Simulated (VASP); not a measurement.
# LaBi (Fm-3m) in VASP: further runs

LaBi is run at these levels: r2SCAN; tasks: single point, relaxation of cell and atoms.

All numbers are computed with VASP 6.6.1; they aren't measurements. Logs are shortened: lines on timing, memory, paths and dates and some standing lists are left out, and cuts for length are marked.

**1. The cell of the first run**

It takes space group Fm-3m (No. 225, cubic). The conventional cell has a = 6.705 Å, b = 6.705 Å, c = 6.705 Å, α = 90.00°, β = 90.00°, γ = 90.00°. Within 4.4 Å of La (site symmetry m-3m) lie 6 Bi at 3.35 Å. Within 4.4 Å of Bi (site symmetry m-3m) lie 6 La at 3.35 Å.

**2. Single point, r2SCAN**

Input file POSCAR:

```
LaBi
1.0
    0.0000000000      3.3525765000      3.3525765000
    3.3525765000      0.0000000000      3.3525765000
    3.3525765000      3.3525765000      0.0000000000
La Bi
1 1
Direct
    0.0000000000      0.0000000000      0.0000000000
    0.5000000000      0.5000000000      0.5000000000
```

Input file INCAR.step1:

```
  ALGO = Normal
  EDIFF = 1E-4
  ENCUT = 520
  GGA = PE
  ISMEAR = -1
  LASPH = T
  LCHARG = F
  LREAL = F
  LWAVE = T
  NBANDS = 20
  NELM = 60
  PREC = Accurate
  SIGMA = 0.1
```

Input file INCAR.step2:

```
  ALGO = Normal
  EDIFF = 1E-6
  ENCUT = 520
  ISIF = 2
  ISMEAR = -1
  ISTART = 1
  LASPH = T
  LCHARG = F
  LMIXTAU = T
  LREAL = F
  LWAVE = F
  METAGGA = R2SCAN
  NBANDS = 20
  NELM = 60
  PREC = Accurate
  SIGMA = 0.1
```

Input file KPOINTS:

```
k-points
0
Gamma
  9 9 9
```

Potentials or basis: VASP PAW PBE potentials, release 64 (La, Bi_d).

Launch:

```sh
> cat potpaw_PBE.64/La/POTCAR potpaw_PBE.64/Bi_d/POTCAR > POTCAR
> cp INCAR.step1 INCAR
> mpirun -np 1 vasp_std > vasp.out
> cp INCAR.step2 INCAR
> mpirun -np 1 vasp_std > vasp.out
```

OUTCAR:

```text
EDIFF = 1E-6
   ENCUT = 520
   ISIF = 2
   ISMEAR = -1
   ISTART = 1
   LASPH = T
   LREAL = F
   METAGGA = R2SCAN
   NELM = 60
   PREC = Accurate

 ion  position               nearest neighbor table
   1  0.000  0.000  0.000-   2 3.35   2 3.35   2 3.35   2 3.35   2 3.35   2 3.35
   2  0.500  0.500  0.500-   1 3.35   1 3.35   1 3.35   1 3.35   1 3.35   1 3.35

  LATTYP: Found a face centered cubic cell.
 ALAT       =     6.7051530000

  Lattice vectors:

 A1 = (   0.0000000000,   3.3525765000,   3.3525765000)
 A2 = (   3.3525765000,   0.0000000000,   3.3525765000)
 A3 = (   3.3525765000,   3.3525765000,   0.0000000000)

Analysis of symmetry for initial positions (statically):
=====================================================================
 Subroutine PRICEL returns:
 Original cell was already a primitive cell.

 Routine SETGRP: Setting up the symmetry group for a
 face centered cubic supercell.

 Subroutine GETGRP returns: Found 48 space group operations
 (whereof 48 operations were pure point group operations)
 out of a pool of 48 trial point group operations.

The static configuration has the point symmetry O_h .

Analysis of symmetry for dynamics (positions and initial velocities):
=====================================================================
 Subroutine PRICEL returns:
 Original cell was already a primitive cell.

 Routine SETGRP: Setting up the symmetry group for a
 face centered cubic supercell.

 Subroutine GETGRP returns: Found 48 space group operations
 (whereof 48 operations were pure point group operations)
 out of a pool of 48 trial point group operations.

The dynamic configuration has the point symmetry O_h .

 Subroutine INISYM returns: Found 48 space group operations
 (whereof 48 operations are pure point group operations),
 and found     1 'primitive' translations

----------------------------------------------------------------------------------------

                                     Primitive cell

  volume of cell :      75.3644

  direct lattice vectors                    reciprocal lattice vectors
     0.000000000  3.352576500  3.352576500    -0.149139028  0.149139028  0.149139028
     3.352576500  0.000000000  3.352576500     0.149139028 -0.149139028  0.149139028
     3.352576500  3.352576500  0.000000000     0.149139028  0.149139028 -0.149139028

  length of vectors
     4.741259155  4.741259155  4.741259155     0.258316374  0.258316374  0.258316374

  position of ions in fractional coordinates (direct lattice)
     0.000000000  0.000000000  0.000000000
     0.500000000  0.500000000  0.500000000
[... 69 lines left out ...]
   ISTART =      1    job   : 0-new  1-cont  2-samecut
   ICHARG =      0    charge: 1-file 2-atom 10-const
   ISPIN  =      1    spin polarized calculation?
   LNONCOLLINEAR =      F non collinear calculations
   LSORBIT =      F    spin-orbit coupling
   LASPH  =      T    aspherical Exc in radial PAW
   ENCUT  =  520.0 eV  38.22 Ry    6.18 a.u.   8.82  8.82  8.82*2*pi/ulx,y,z
   NELM   =     60;   NELMIN=  2; NELMDL=  0     # of ELM steps
   EDIFF  = 0.1E-05   stopping-criterion for ELM
   LREAL  =      F    real-space projection
[... 7 lines left out ...]
   TEBEG  =    0.0;   TEEND  =   0.0 temperature during run
   PSTRESS=    0.0 pullay stress
   NELECT =      26.0000    total number of electrons
   NUPDOWN=      -1.0000    fix difference up-down
   EMIN   =  10.00;   EMAX   =-10.00  energy-range for DOS
   EFERMI =   0.00;   METHOD = LEGACY
   ISMEAR =    -1;   SIGMA  =   0.10  broadening in eV -4-tet -1-fermi 0-gaus
   EFERMI_NEDOS =   21; number of points for ismear=-14 and -15
   IALGO  =     38    algorithm
   IMIX   =      4    mixing-type and parameters
     AMIX     =   0.40;   BMIX     =  1.00
     AMIX_MAG =   1.60;   BMIX_MAG =  1.00
  volume/ion in A,a.u.               =      37.68       254.29
  Fermi-wavevector in a.u.,A,eV,Ry     =   1.148182  2.169749 17.936846  1.318321
  Thomas-Fermi vector in A             =   2.284858
   LORBIT       =      0    0 simple, 1 ext, 2 COOP (PROOUT), +10 PAW based schemes
   METAGGA = R2SCAN    functional components
   LHFCALC =     F    Hartree Fock is set to
   AEXX    =    0.0000 exact exchange contribution
   IVDW    =     0    specifies the selected vdW correction
   LEPSILON=     F    determine dielectric tensor
   LRPA    =     F    only Hartree local field effects (RPA)
 non-spin polarized calculation
  energy-cutoff  :      520.00
  volume of cell :       75.36
 maximum number of plane-waves:      2085
   NGX = 17   NGY = 17   NGZ = 17

 number of electron      26.0000007 magnetization

 Free energy of the ion-electron system (eV)
  ---------------------------------------------------
  ext. energy  EPLUGINS =         0.00000000
  ---------------------------------------------------
  free energy    TOTEN  =       -90.88304158 eV

  energy without entropy =      -90.87685254  energy(sigma->0) =      -90.87994706

 E-fermi :   6.4479     XC(G=0):  -9.8683

 val. band max:        6.4197738387   @ k =   0.4444   0.4444   0.0000
 cond. band min:       6.5201674218   @ k =   0.0000   0.0000   0.0000
 fundamental gap:      0.1003935831
 Fermi energy:         6.4478618731

 k-point     1 :       0.0000    0.0000    0.0000
  band No.  band energies     occupation
      1     -27.7903      2.00000
      2     -15.8162      2.00000
      3     -15.8162      2.00000
      4     -15.7668      2.00000
      5     -15.7668      2.00000
      6     -15.7668      2.00000
[... 541 lines left out ...]
     19       8.6078      0.00000
     20       8.9483      0.00000

 [... further k-points ...]

------------------------ aborting loop because EDIFF is reached ----------------------------------------

  FORCE on cell =-STRESS in cart. coord.  units (eV):
  Direction    XX          YY          ZZ          XY          YZ          ZX
  --------------------------------------------------------------------------------------
  -------------------------------------------------------------------------------------
  Total       -0.5105879     -0.5105879     -0.5105879      0.0000000      0.0000000     -0.0000000
  in kB      -10.8546303    -10.8546303    -10.8546303      0.0000000      0.0000000     -0.0000000
  external PRESSURE =     -10.8546303 kB  Pullay stress =       0.0000000 kB

 VOLUME and BASIS-vectors are now :
 -----------------------------------------------------------------------------
  energy-cutoff  :      520.00
  volume of cell :       75.36
      direct lattice vectors                 reciprocal lattice vectors
     0.000000000  3.352576500  3.352576500    -0.149139028  0.149139028  0.149139028
     3.352576500  0.000000000  3.352576500     0.149139028 -0.149139028  0.149139028
     3.352576500  3.352576500  0.000000000     0.149139028  0.149139028 -0.149139028

 POSITION                                       TOTAL-FORCE (eV/Angst)
 -----------------------------------------------------------------------------------
      0.00000      0.00000      0.00000         0.000000     -0.000000     -0.000000
      3.35258      3.35258      3.35258        -0.000000      0.000000      0.000000
 -----------------------------------------------------------------------------------
    total drift:                                0.000000     -0.000000      0.000000

  FREE ENERGIE OF THE ION-ELECTRON SYSTEM (eV)
  ---------------------------------------------------
  free  energy   TOTEN  =       -90.8830415785 eV

  energy  without entropy=      -90.8768525370  energy(sigma->0) =      -90.87994706
```

It took 3.2 min on 1 thread of Intel Xeon 6975P-C, shared host; peak memory 0.26 GiB.

Results:

```
Free energy            : -90.8830 eV
Pressure               : -1.1 GPa
Band gap on the k mesh : zero (band 13 reaches 6.52 eV, above the bottom of band 14 at 6.42 eV)
```

Levels at points of the mesh, in eV from the Fermi level:
| k point | band 11 | band 12 | band 13 | band 14 | band 15 | band 16 |
| --- | --- | --- | --- | --- | --- | --- |
| (0.00, 0.00, 0.00) | 0.07 | 0.07 | 0.07 | 1.33 | 1.33 | 1.33 |

Caveat: the PAW data sets were made with another functional, which shifts forces and pressure a little; spin-orbit coupling is left out, which moves the levels of the heavy elements.

**3. Single point, r2SCAN**

This run uses another cell than the first one, of 38.42 Å³/atom, 1.020 times its volume.

Input file POSCAR:

```
LaBi
1.0
    0.0000000000      3.3743470900      3.3743470900
    3.3743470900      0.0000000000      3.3743470900
    3.3743470900      3.3743470900      0.0000000000
La Bi
1 1
Direct
    0.0000000000      0.0000000000      0.0000000000
    0.5000000000      0.5000000000      0.5000000000
```

Input file INCAR.step1:

```
SYSTEM = LaBi
PREC = Accurate ; ENCUT = 520
ISMEAR = -1 ; SIGMA = 0.1
LREAL = .False. ; LASPH = .True.
NELM = 80 ; NBANDS = 20
GGA = PE ; ALGO = Normal
EDIFF = 1E-4 ; LWAVE = .True.
LCHARG = .False.
```

Input file INCAR.step2:

```
SYSTEM = LaBi
PREC = Accurate ; ENCUT = 520
EDIFF = 1E-6 ; ISMEAR = -1
SIGMA = 0.1 ; LREAL = .False.
LASPH = .True. ; NELM = 80
ALGO = Normal ; ISIF = 2
LWAVE = .False. ; LCHARG = .False.
METAGGA = R2SCAN ; LMIXTAU = .True.
NBANDS = 20 ; ISTART = 1
```

Input file KPOINTS:

```
Automatic mesh
0
Gamma
  9 9 9
  0 0 0
```

Potentials or basis: VASP PAW PBE potentials, release 64 (La, Bi_d).

Launch:

```sh
> cat potpaw_PBE.64/La/POTCAR potpaw_PBE.64/Bi_d/POTCAR > POTCAR
> cp INCAR.step1 INCAR
> mpirun -np 1 vasp_std > vasp.out
> cp INCAR.step2 INCAR
> mpirun -np 1 vasp_std > vasp.out
```

It took 3.6 min on 1 thread of Intel Xeon 6975P-C, shared host; peak memory 0.26 GiB.

Results (log left out):

```
Free energy            : -90.8692 eV
Pressure               : -2.1 GPa
Band gap on the k mesh : zero (band 13 reaches 6.33 eV, above the bottom of band 14 at 6.27 eV)
```

Levels at points of the mesh, in eV from the Fermi level:
| k point | band 10 | band 11 | band 12 | band 13 | band 14 | band 15 | band 16 | band 17 |
| --- | --- | --- | --- | --- | --- | --- | --- | --- |
| (0.00, 0.00, 0.00) | -10.81 | 0.05 | 0.05 | 0.05 | 1.32 | 1.32 | 1.32 | 1.83 |

Caveat: the PAW data sets were made with another functional, which shifts forces and pressure a little; spin-orbit coupling is left out, which moves the levels of the heavy elements.

**4. Single point, r2SCAN**

This run uses another cell than the first one, of 39.16 Å³/atom, 1.039 times its volume.

Input file POSCAR:

```
LaBi
1.0
    0.0000000000      3.3958403300      3.3958403300
    3.3958403300      0.0000000000      3.3958403300
    3.3958403300      3.3958403300      0.0000000000
La Bi
1 1
Direct
    0.0000000000      0.0000000000      0.0000000000
    0.5000000000      0.5000000000      0.5000000000
```

Input file INCAR.step1:

```
ALGO = Normal
EDIFF = 1E-4
ENCUT = 520
GGA = PE
ISMEAR = -1
LASPH = T
LCHARG = F
LREAL = F
LWAVE = T
NBANDS = 20
NELM = 80
PREC = Accurate
SIGMA = 0.1
```

Input file INCAR.step2:

```
ALGO = Normal
EDIFF = 1E-6
ENCUT = 520
ISIF = 2
ISMEAR = -1
ISTART = 1
LASPH = T
LCHARG = F
LMIXTAU = T
LREAL = F
LWAVE = F
METAGGA = R2SCAN
NBANDS = 20
NELM = 80
PREC = Accurate
SIGMA = 0.1
```

Input file KPOINTS:

```
k-points
0
Gamma
  9 9 9
```

Launch:

```sh
> cat potpaw_PBE.64/La/POTCAR potpaw_PBE.64/Bi_d/POTCAR > POTCAR
> cp INCAR.step1 INCAR
> mpirun -np 1 vasp_std > vasp.out
> cp INCAR.step2 INCAR
> mpirun -np 1 vasp_std > vasp.out
```

It took 3.2 min on 1 thread of Intel Xeon 6975P-C, shared host; peak memory 0.26 GiB.

The run converged. Its results:

| Property | Result |
| --- | --- |
| Free energy | -90.8481 eV |
| Pressure | -2.7 GPa |
| Band gap on the k mesh | zero (band 13 reaches 6.15 eV, above the bottom of band 14 at 6.13 eV) |

Levels at points of the mesh, in eV from the Fermi level:
| k point | band 11 | band 12 | band 13 | band 14 | band 15 | band 16 |
| --- | --- | --- | --- | --- | --- | --- |
| (0.00, 0.00, 0.00) | 0.03 | 0.03 | 0.03 | 1.30 | 1.30 | 1.30 |

Caveat: the PAW data sets were made with another functional, which shifts forces and pressure a little; spin-orbit coupling is left out, which moves the levels of the heavy elements.

**5. Relaxation of cell and atoms, r2SCAN**

This run uses another cell than the first one, of 35.37 Å³/atom, 0.939 times its volume.

Input file POSCAR:

```
LaBi
1.0
    0.0000000000      3.2825000000      3.2825000000
    3.2825000000      0.0000000000      3.2825000000
    3.2825000000      3.2825000000      0.0000000000
La Bi
1 1
Direct
    0.0000000000      0.0000000000      0.0000000000
    0.5000000000      0.5000000000      0.5000000000
```

Input file INCAR.step1:

```
ALGO = Normal
EDIFF = 1E-4
ENCUT = 600
GGA = PE
ISMEAR = -1
LASPH = True
LCHARG = False
LREAL = False
LWAVE = True
NELM = 80
PREC = Accurate
SIGMA = 0.1
```

Input file INCAR.step2:

```
ALGO = Normal
EDIFF = 1E-7
EDIFFG = -0.01
ENCUT = 600
IBRION = 2
ISIF = 3
ISMEAR = -1
ISTART = 1
LASPH = True
LCHARG = False
LMIXTAU = True
LREAL = False
LWAVE = False
METAGGA = R2SCAN
NELM = 80
NSW = 80
PREC = Accurate
SIGMA = 0.1
```

Input file KPOINTS:

```
k-points
0
Gamma
  8 8 8
```

Launch:

```sh
> cat potpaw_PBE.64/La/POTCAR potpaw_PBE.64/Bi_d/POTCAR > POTCAR
> cp INCAR.step1 INCAR
> mpirun -np 1 vasp_std > vasp.out
> cp INCAR.step2 INCAR
> mpirun -np 1 vasp_std > vasp.out
```

Run time: 16 min. Hardware: 1 thread of Intel Xeon 6975P-C, shared host; peak memory 0.31 GiB.

It converged, with:

```
Free energy                            : -90.8881 eV
Relaxed volume                         : 36.87 Å³/atom
Relaxed cell                           : a = 4.707 Å, b = 4.707 Å, c = 4.707 Å, α = 60.00°, β = 60.00°, γ = 60.00°
Space group after relaxing (to 0.05 Å) : Fm-3m (No. 225)
Energy gained by relaxing              : 10.5 meV/atom
Ionic steps                            : 3
Pressure after relaxing                : 0.0 GPa
Band gap on the k mesh                 : zero (band 13 reaches 6.74 eV, above the bottom of band 14 at 6.56 eV)
```

The path:
```
step  energy change (eV)  largest force (eV/Å)  pressure (GPa)  volume (Å³)
   1              0.0000                0.0000            2.32        70.74
   2             -0.0093                0.0000           -1.52        76.12
   3             -0.0210                0.0000            0.00        73.74
```

Final structure:
```cif
data_structure
_symmetry_space_group_name_H-M 'P 1'
_symmetry_Int_Tables_number 1
_cell_length_a 4.7070
_cell_length_b 4.7070
_cell_length_c 4.7070
_cell_angle_alpha 60.000
_cell_angle_beta 60.000
_cell_angle_gamma 60.000
_cell_volume 73.74
loop_
_atom_site_label
_atom_site_type_symbol
_atom_site_fract_x
_atom_site_fract_y
_atom_site_fract_z
_atom_site_occupancy
La1 La 0.00000 0.00000 0.00000 1
Bi1 Bi 0.50000 0.50000 0.50000 1
```

Levels at points of the mesh, in eV from the Fermi level:
| k point | band 9 | band 10 | band 11 | band 12 | band 13 | band 14 | band 15 | band 16 | band 17 |
| --- | --- | --- | --- | --- | --- | --- | --- | --- | --- |
| (0.00, 0.00, 0.00) | -17.34 | -10.89 | 0.11 | 0.11 | 0.11 | 1.35 | 1.35 | 1.35 | 1.97 |
| (0.50, 0.00, 0.00) | -17.30 | -9.91 | -3.39 | -1.81 | -1.81 | 1.89 | 2.09 | 2.09 | 2.24 |
| (0.50, 0.50, 0.00) | -17.41 | -10.47 | -1.85 | -0.50 | -0.50 | -0.07 | 2.13 | 2.15 | 2.19 |

Caveat: the PAW data sets were made with another functional, which shifts forces and pressure a little; spin-orbit coupling is left out, which moves the levels of the heavy elements. Zero-point motion and thermal expansion aren't in these numbers.

**6. Summary**

| task | cell | k mesh | cutoff (eV) | gap on the mesh (eV) | pressure (GPa) |
| --- | --- | --- | --- | --- | --- |
| single point | a = 4.741 Å, angles 60.0°, 2 atoms | 9 × 9 × 9 | 520 | none | -1.1 |
| single point | a = 4.772 Å, angles 60.0°, 2 atoms | 9 × 9 × 9 | 520 | none | -2.1 |
| single point | a = 4.802 Å, angles 60.0°, 2 atoms | 9 × 9 × 9 | 520 | none | -2.7 |
| relaxation of cell and atoms | relaxed from a = 4.642 Å, angles 60.0°, 2 atoms | 8 × 8 × 8 | 600 | none | 0.0 |

Alike in all rows: level r2SCAN; potentials or basis VASP PAW PBE potentials, release 64 (La, Bi_d); no spin polarisation; smearing fermi-dirac 0.1 eV.

Caveats: the PAW data sets were made with another functional, which shifts forces and pressure a little; spin-orbit coupling is left out, which moves the levels of the heavy elements.

Absolute energies hang on the potentials; compare differences alone.
